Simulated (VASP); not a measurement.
# CsPdCl3 (Pm-3m) in VASP: single point with PBEsol

Aim: the single point of CsPdCl3 with PBEsol.

All numbers are computed with VASP 6.6.1; they aren't measurements. Logs are shortened: lines on timing, memory, paths and dates and some standing lists are left out, and cuts for length are marked.

### 1 The cell of the first run

Symmetry: Pm-3m, No. 221, cubic system. The conventional cell has a = 5.063 Å, b = 5.063 Å, c = 5.063 Å, α = 90.00°, β = 90.00°, γ = 90.00°. Cs (site symmetry m-3m) has 12 Cl at 3.58 Å and 8 Pd at 4.38 Å within 4.7 Å. Pd (site symmetry m-3m) has 6 Cl at 2.53 Å within 3.3 Å. Within 3.3 Å of Cl (site symmetry 4/mmm) lie 2 Pd at 2.53 Å.

### 2 Single point, PBEsol

Input file INCAR:

```
PREC = Accurate ; ENCUT = 500
EDIFF = 1E-6 ; ISMEAR = -1
SIGMA = 0.1 ; LREAL = F
LASPH = T ; NELM = 120
ALGO = Normal ; ISIF = 2
LWAVE = F ; LCHARG = F
GGA = PS ; NBANDS = 28
GGA_COMPAT = F
```

Input file KPOINTS:

```
regular mesh
0
Gamma
  5 5 5
```

Input file POSCAR:

```
CsPdCl3
1.0
    5.0632240000      0.0000000000      0.0000000000
    0.0000000000      5.0632240000      0.0000000000
    0.0000000000      0.0000000000      5.0632240000
Cs Pd Cl
1 1 3
Direct
    0.5000000000      0.5000000000      0.5000000000
    0.0000000000      0.0000000000      0.0000000000
    0.0000000000      0.0000000000      0.5000000000
    0.5000000000      0.0000000000      0.0000000000
    0.0000000000      0.5000000000      0.0000000000
```

Potentials or basis: VASP PAW PBE potentials, release 64 (Cs_sv, Pd, Cl).

Command:

```
cat potpaw_PBE.64/Cs_sv/POTCAR potpaw_PBE.64/Pd/POTCAR potpaw_PBE.64/Cl/POTCAR > POTCAR
mpirun -np 1 vasp_std > vasp.out
```

OUTCAR:

```text
PREC = Accurate
   ENCUT = 500
   EDIFF = 1E-6
   ISMEAR = -1
   LREAL = F
   LASPH = T
   NELM = 120
   ISIF = 2
   GGA = PS

 ion  position               nearest neighbor table
   1  0.500  0.500  0.500-
   2  0.000  0.000  0.000-   3 2.53   4 2.53   5 2.53   3 2.53   5 2.53   4 2.53
   3  0.000  0.000  0.500-   2 2.53   2 2.53
   4  0.500  0.000  0.000-   2 2.53   2 2.53
   5  0.000  0.500  0.000-   2 2.53   2 2.53

  LATTYP: Found a simple cubic cell.
 ALAT       =     5.0632240000

  Lattice vectors:

 A1 = (   5.0632240000,   0.0000000000,   0.0000000000)
 A2 = (   0.0000000000,   5.0632240000,   0.0000000000)
 A3 = (   0.0000000000,   0.0000000000,   5.0632240000)

Analysis of symmetry for initial positions (statically):
=====================================================================
 Subroutine PRICEL returns:
 Original cell was already a primitive cell.

 Routine SETGRP: Setting up the symmetry group for a
 simple cubic supercell.

 Subroutine GETGRP returns: Found 48 space group operations
 (whereof 48 operations were pure point group operations)
 out of a pool of 48 trial point group operations.

The static configuration has the point symmetry O_h .

Analysis of symmetry for dynamics (positions and initial velocities):
=====================================================================
 Subroutine PRICEL returns:
 Original cell was already a primitive cell.

 Routine SETGRP: Setting up the symmetry group for a
 simple cubic supercell.

 Subroutine GETGRP returns: Found 48 space group operations
 (whereof 48 operations were pure point group operations)
 out of a pool of 48 trial point group operations.

The dynamic configuration has the point symmetry O_h .

 Subroutine INISYM returns: Found 48 space group operations
 (whereof 48 operations are pure point group operations),
 and found     1 'primitive' translations

----------------------------------------------------------------------------------------

                                     Primitive cell

  volume of cell :     129.8020

  direct lattice vectors                    reciprocal lattice vectors
     5.063224000  0.000000000  0.000000000     0.197502619  0.000000000  0.000000000
     0.000000000  5.063224000  0.000000000     0.000000000  0.197502619  0.000000000
     0.000000000  0.000000000  5.063224000     0.000000000  0.000000000  0.197502619

  length of vectors
     5.063224000  5.063224000  5.063224000     0.197502619  0.197502619  0.197502619

  position of ions in fractional coordinates (direct lattice)
     0.500000000  0.500000000  0.500000000
     0.000000000  0.000000000  0.000000000
     0.000000000  0.000000000  0.500000000
     0.500000000  0.000000000  0.000000000
     0.000000000  0.500000000  0.000000000

  ion indices of the primitive-cell ions
   primitive index   ion index
                 1           1
                 2           2
                 3           3
                 4           4
                 5           5

----------------------------------------------------------------------------------------

 KPOINTS: regular mesh

Automatic generation of k-mesh.
 Grid dimensions read from file:
 generate k-points for:    5    5    5

 Generating k-lattice:

  Cartesian coordinates                     Fractional coordinates (reciprocal lattice)
     0.039500524  0.000000000  0.000000000     0.200000000  0.000000000  0.000000000
     0.000000000  0.039500524  0.000000000     0.000000000  0.200000000  0.000000000
     0.000000000  0.000000000  0.039500524     0.000000000  0.000000000  0.200000000

  Length of vectors
     0.039500524  0.039500524  0.039500524

  Shift w.r.t. Gamma in fractional coordinates (k-lattice)
     0.000000000  0.000000000  0.000000000

 Subroutine IBZKPT returns following result:
 ===========================================

 Found     10 irreducible k-points:

 Following reciprocal coordinates:
            Coordinates               Weight
  0.000000  0.000000  0.000000      1.000000
  0.200000  0.000000  0.000000      6.000000
  0.400000  0.000000  0.000000      6.000000
  0.200000  0.200000  0.000000     12.000000
  0.400000  0.200000  0.000000     24.000000
  0.400000  0.400000  0.000000     12.000000
  0.200000  0.200000  0.200000      8.000000
  0.400000  0.200000  0.200000     24.000000
  0.400000  0.400000  0.200000     24.000000
  0.400000  0.400000  0.400000      8.000000
   k-points           NKPTS =     10   k-points in BZ     NKDIM =     10   number of bands    NBANDS=     28
   number of dos      NEDOS =    301   number of ions     NIONS =      5
   total plane-waves  NPLWV =  64000
   dimension x,y,z NGX =    40 NGY =   40 NGZ =   40
   dimension x,y,z NGXF=    80 NGYF=   80 NGZF=   80
   ions per type =               1   1   3
   NGX,Y,Z   is equivalent  to a cutoff of  13.13, 13.13, 13.13 a.u.
   NGXF,Y,Z  is equivalent  to a cutoff of  26.27, 26.27, 26.27 a.u.
 SYSTEM =  unknown system
   PREC   = accura    normal or accurate (medium, high low for compatibility)
   ISTART =      0    job   : 0-new  1-cont  2-samecut
   ICHARG =      2    charge: 1-file 2-atom 10-const
   ISPIN  =      1    spin polarized calculation?
   LNONCOLLINEAR =      F non collinear calculations
   LSORBIT =      F    spin-orbit coupling
   LASPH  =      T    aspherical Exc in radial PAW
   ENCUT  =  500.0 eV  36.75 Ry    6.06 a.u.   9.23  9.23  9.23*2*pi/ulx,y,z
   NELM   =    120;   NELMIN=  2; NELMDL= -5     # of ELM steps
   EDIFF  = 0.1E-05   stopping-criterion for ELM
   LREAL  =      F    real-space projection
   EDIFFG = 0.1E-04   stopping-criterion for IOM
   NSW    =      0    number of steps for IOM
   IBRION =     -1    ionic relax: 0-MD 1-quasi-New 2-CG
   NFREE  =      0    steps in history (QN), initial steepest desc. (CG)
   ISIF   =      2    stress and relaxation
   ISYM   =      2    0-nonsym 1-usesym 2-fastsym
   POTIM  = 0.5000    time-step for ionic-motion
   TEBEG  =    0.0;   TEEND  =   0.0 temperature during run
   PSTRESS=    0.0 pullay stress
   NELECT =      40.0000    total number of electrons
   NUPDOWN=      -1.0000    fix difference up-down
   EMIN   =  10.00;   EMAX   =-10.00  energy-range for DOS
   EFERMI =   0.00;   METHOD = LEGACY
   ISMEAR =    -1;   SIGMA  =   0.10  broadening in eV -4-tet -1-fermi 0-gaus
   EFERMI_NEDOS =   21; number of points for ismear=-14 and -15
   IALGO  =     38    algorithm
   IMIX   =      4    mixing-type and parameters
     AMIX     =   0.40;   BMIX     =  1.00
     AMIX_MAG =   1.60;   BMIX_MAG =  1.00
  volume/ion in A,a.u.               =      25.96       175.19
  Fermi-wavevector in a.u.,A,eV,Ry     =   1.105777  2.089616 16.636436  1.222744
  Thomas-Fermi vector in A             =   2.242269
   LORBIT       =      0    0 simple, 1 ext, 2 COOP (PROOUT), +10 PAW based schemes
   GGA     = PS    functional components
   LHFCALC =     F    Hartree Fock is set to
   AEXX    =    0.0000 exact exchange contribution
   IVDW    =     0    specifies the selected vdW correction
   LEPSILON=     F    determine dielectric tensor
   LRPA    =     F    only Hartree local field effects (RPA)
 non-spin polarized calculation
  energy-cutoff  :      500.00
  volume of cell :      129.80
 maximum number of plane-waves:      3321
 NGX is ok and might be reduce to    40
   NGX = 19   NGY = 19   NGZ = 19

 number of electron      40.0000005 magnetization

 Free energy of the ion-electron system (eV)
  ---------------------------------------------------
  ext. energy  EPLUGINS =         0.00000000
  ---------------------------------------------------
  free energy    TOTEN  =       -18.43988714 eV

  energy without entropy =      -18.37666511  energy(sigma->0) =      -18.40827612

 E-fermi :   1.9527     XC(G=0):  -9.3225

 val. band max:        1.8157794340   @ k =   0.2000   0.2000   0.0000
 cond. band min:       2.0436676974   @ k =   0.4000   0.4000   0.2000
 fundamental gap:      0.2278882634
 Fermi energy:         1.9526567462

 k-point     1 :       0.0000    0.0000    0.0000
  band No.  band energies     occupation
      1     -17.6911      2.00000
      2     -12.7572      2.00000
      3     -12.1301      2.00000
      4     -12.1301      2.00000
      5      -4.6553      2.00000
      6      -4.6553      2.00000
[... 20 lines left out ...]
     27       8.7884      0.00000
     28       8.7884      0.00000

 k-point     2 :       0.2000    0.0000    0.0000
  band No.  band energies     occupation
      1     -17.6854      2.00000
      2     -12.7116      2.00000
      3     -12.1600      2.00000
      4     -12.1273      2.00000
      5      -4.6215      2.00000
      6      -4.6215      2.00000
[... 20 lines left out ...]
     27       9.1875      0.00000
     28       9.1875      0.00000

 k-point     3 :       0.4000    0.0000    0.0000
  band No.  band energies     occupation
      1     -17.6763      2.00000
      2     -12.6287      2.00000
      3     -12.2158      2.00000
      4     -12.1228      2.00000
      5      -4.5638      2.00000
      6      -4.5638      2.00000
[... 20 lines left out ...]
     27      10.0759      0.00000
     28      10.0759      0.00000

 k-point     4 :       0.2000    0.2000    0.0000
  band No.  band energies     occupation
      1     -17.6803      2.00000
      2     -12.6613      2.00000
      3     -12.1714      2.00000
      4     -12.1417      2.00000
      5      -4.6519      2.00000
      6      -4.5886      2.00000
[... 144 lines left out ...]
     27       9.9064      0.00000
     28      10.7635      0.00000

 k-point     9 :       0.4000    0.4000    0.2000
  band No.  band energies     occupation
      1     -17.6621      2.00000
      2     -12.3872      2.00000
      3     -12.2293      2.00000
      4     -12.2038      2.00000
      5      -4.7325      2.00000
      6      -4.7268      2.00000
[... 20 lines left out ...]
     27      10.2241      0.00000
     28      10.2804      0.00000

 k-point    10 :       0.4000    0.4000    0.4000
  band No.  band energies     occupation
      1     -17.6570      2.00000
      2     -12.2916      2.00000
      3     -12.2180      2.00000
      4     -12.2180      2.00000
      5      -4.8511      2.00000
      6      -4.8511      2.00000
[... 20 lines left out ...]
     27      10.3922      0.00000
     28      10.3922      0.00000

------------------------ aborting loop because EDIFF is reached ----------------------------------------

  FORCE on cell =-STRESS in cart. coord.  units (eV):
  Direction    XX          YY          ZZ          XY          YZ          ZX
  --------------------------------------------------------------------------------------
  -------------------------------------------------------------------------------------
  Total       -2.4038457     -2.4038457     -2.4038457      0.0000000      0.0000000      0.0000000
  in kB      -29.6712430    -29.6712430    -29.6712430      0.0000000      0.0000000      0.0000000
  external PRESSURE =     -29.6712430 kB  Pullay stress =       0.0000000 kB

 VOLUME and BASIS-vectors are now :
 -----------------------------------------------------------------------------
  energy-cutoff  :      500.00
  volume of cell :      129.80
      direct lattice vectors                 reciprocal lattice vectors
     5.063224000  0.000000000  0.000000000     0.197502619  0.000000000  0.000000000
     0.000000000  5.063224000  0.000000000     0.000000000  0.197502619  0.000000000
     0.000000000  0.000000000  5.063224000     0.000000000  0.000000000  0.197502619

 POSITION                                       TOTAL-FORCE (eV/Angst)
 -----------------------------------------------------------------------------------
      2.53161      2.53161      2.53161         0.000000      0.000000      0.000000
      0.00000      0.00000      0.00000         0.000000      0.000000      0.000000
      0.00000      0.00000      2.53161         0.000000      0.000000      0.000000
      2.53161      0.00000      0.00000         0.000000      0.000000      0.000000
      0.00000      2.53161      0.00000         0.000000      0.000000      0.000000
 -----------------------------------------------------------------------------------
    total drift:                                0.000000      0.000000     -0.000000

  FREE ENERGIE OF THE ION-ELECTRON SYSTEM (eV)
  ---------------------------------------------------
  free  energy   TOTEN  =       -18.4398871402 eV

  energy  without entropy=      -18.3766651084  energy(sigma->0) =      -18.40827612
```

Wall time 47 s (1 thread of Intel Xeon 8259CL, shared host); peak memory 0.26 GiB.

Results:

| Item | Value |
| --- | --- |
| Free energy | -18.4399 eV |
| Pressure | -3.0 GPa |
| Band gap on the k mesh | zero (bands 20 and 21 overlap by 2.94 eV) |

Levels at points of the mesh, in eV from the Fermi level:
```csv
k point,band 17,band 18,band 19,band 20,band 21,band 22,band 23,band 24
"(0.00, 0.00, 0.00)",-1.65,-1.65,-1.47,-1.47,-1.47,3.30,5.21,5.21
```

Caveat: the PAW data sets were made with another functional, which shifts forces and pressure a little; spin-orbit coupling is left out, which moves the levels of the heavy elements.

The gap in the log of VASP goes by the Fermi energy; the results here count the filled bands.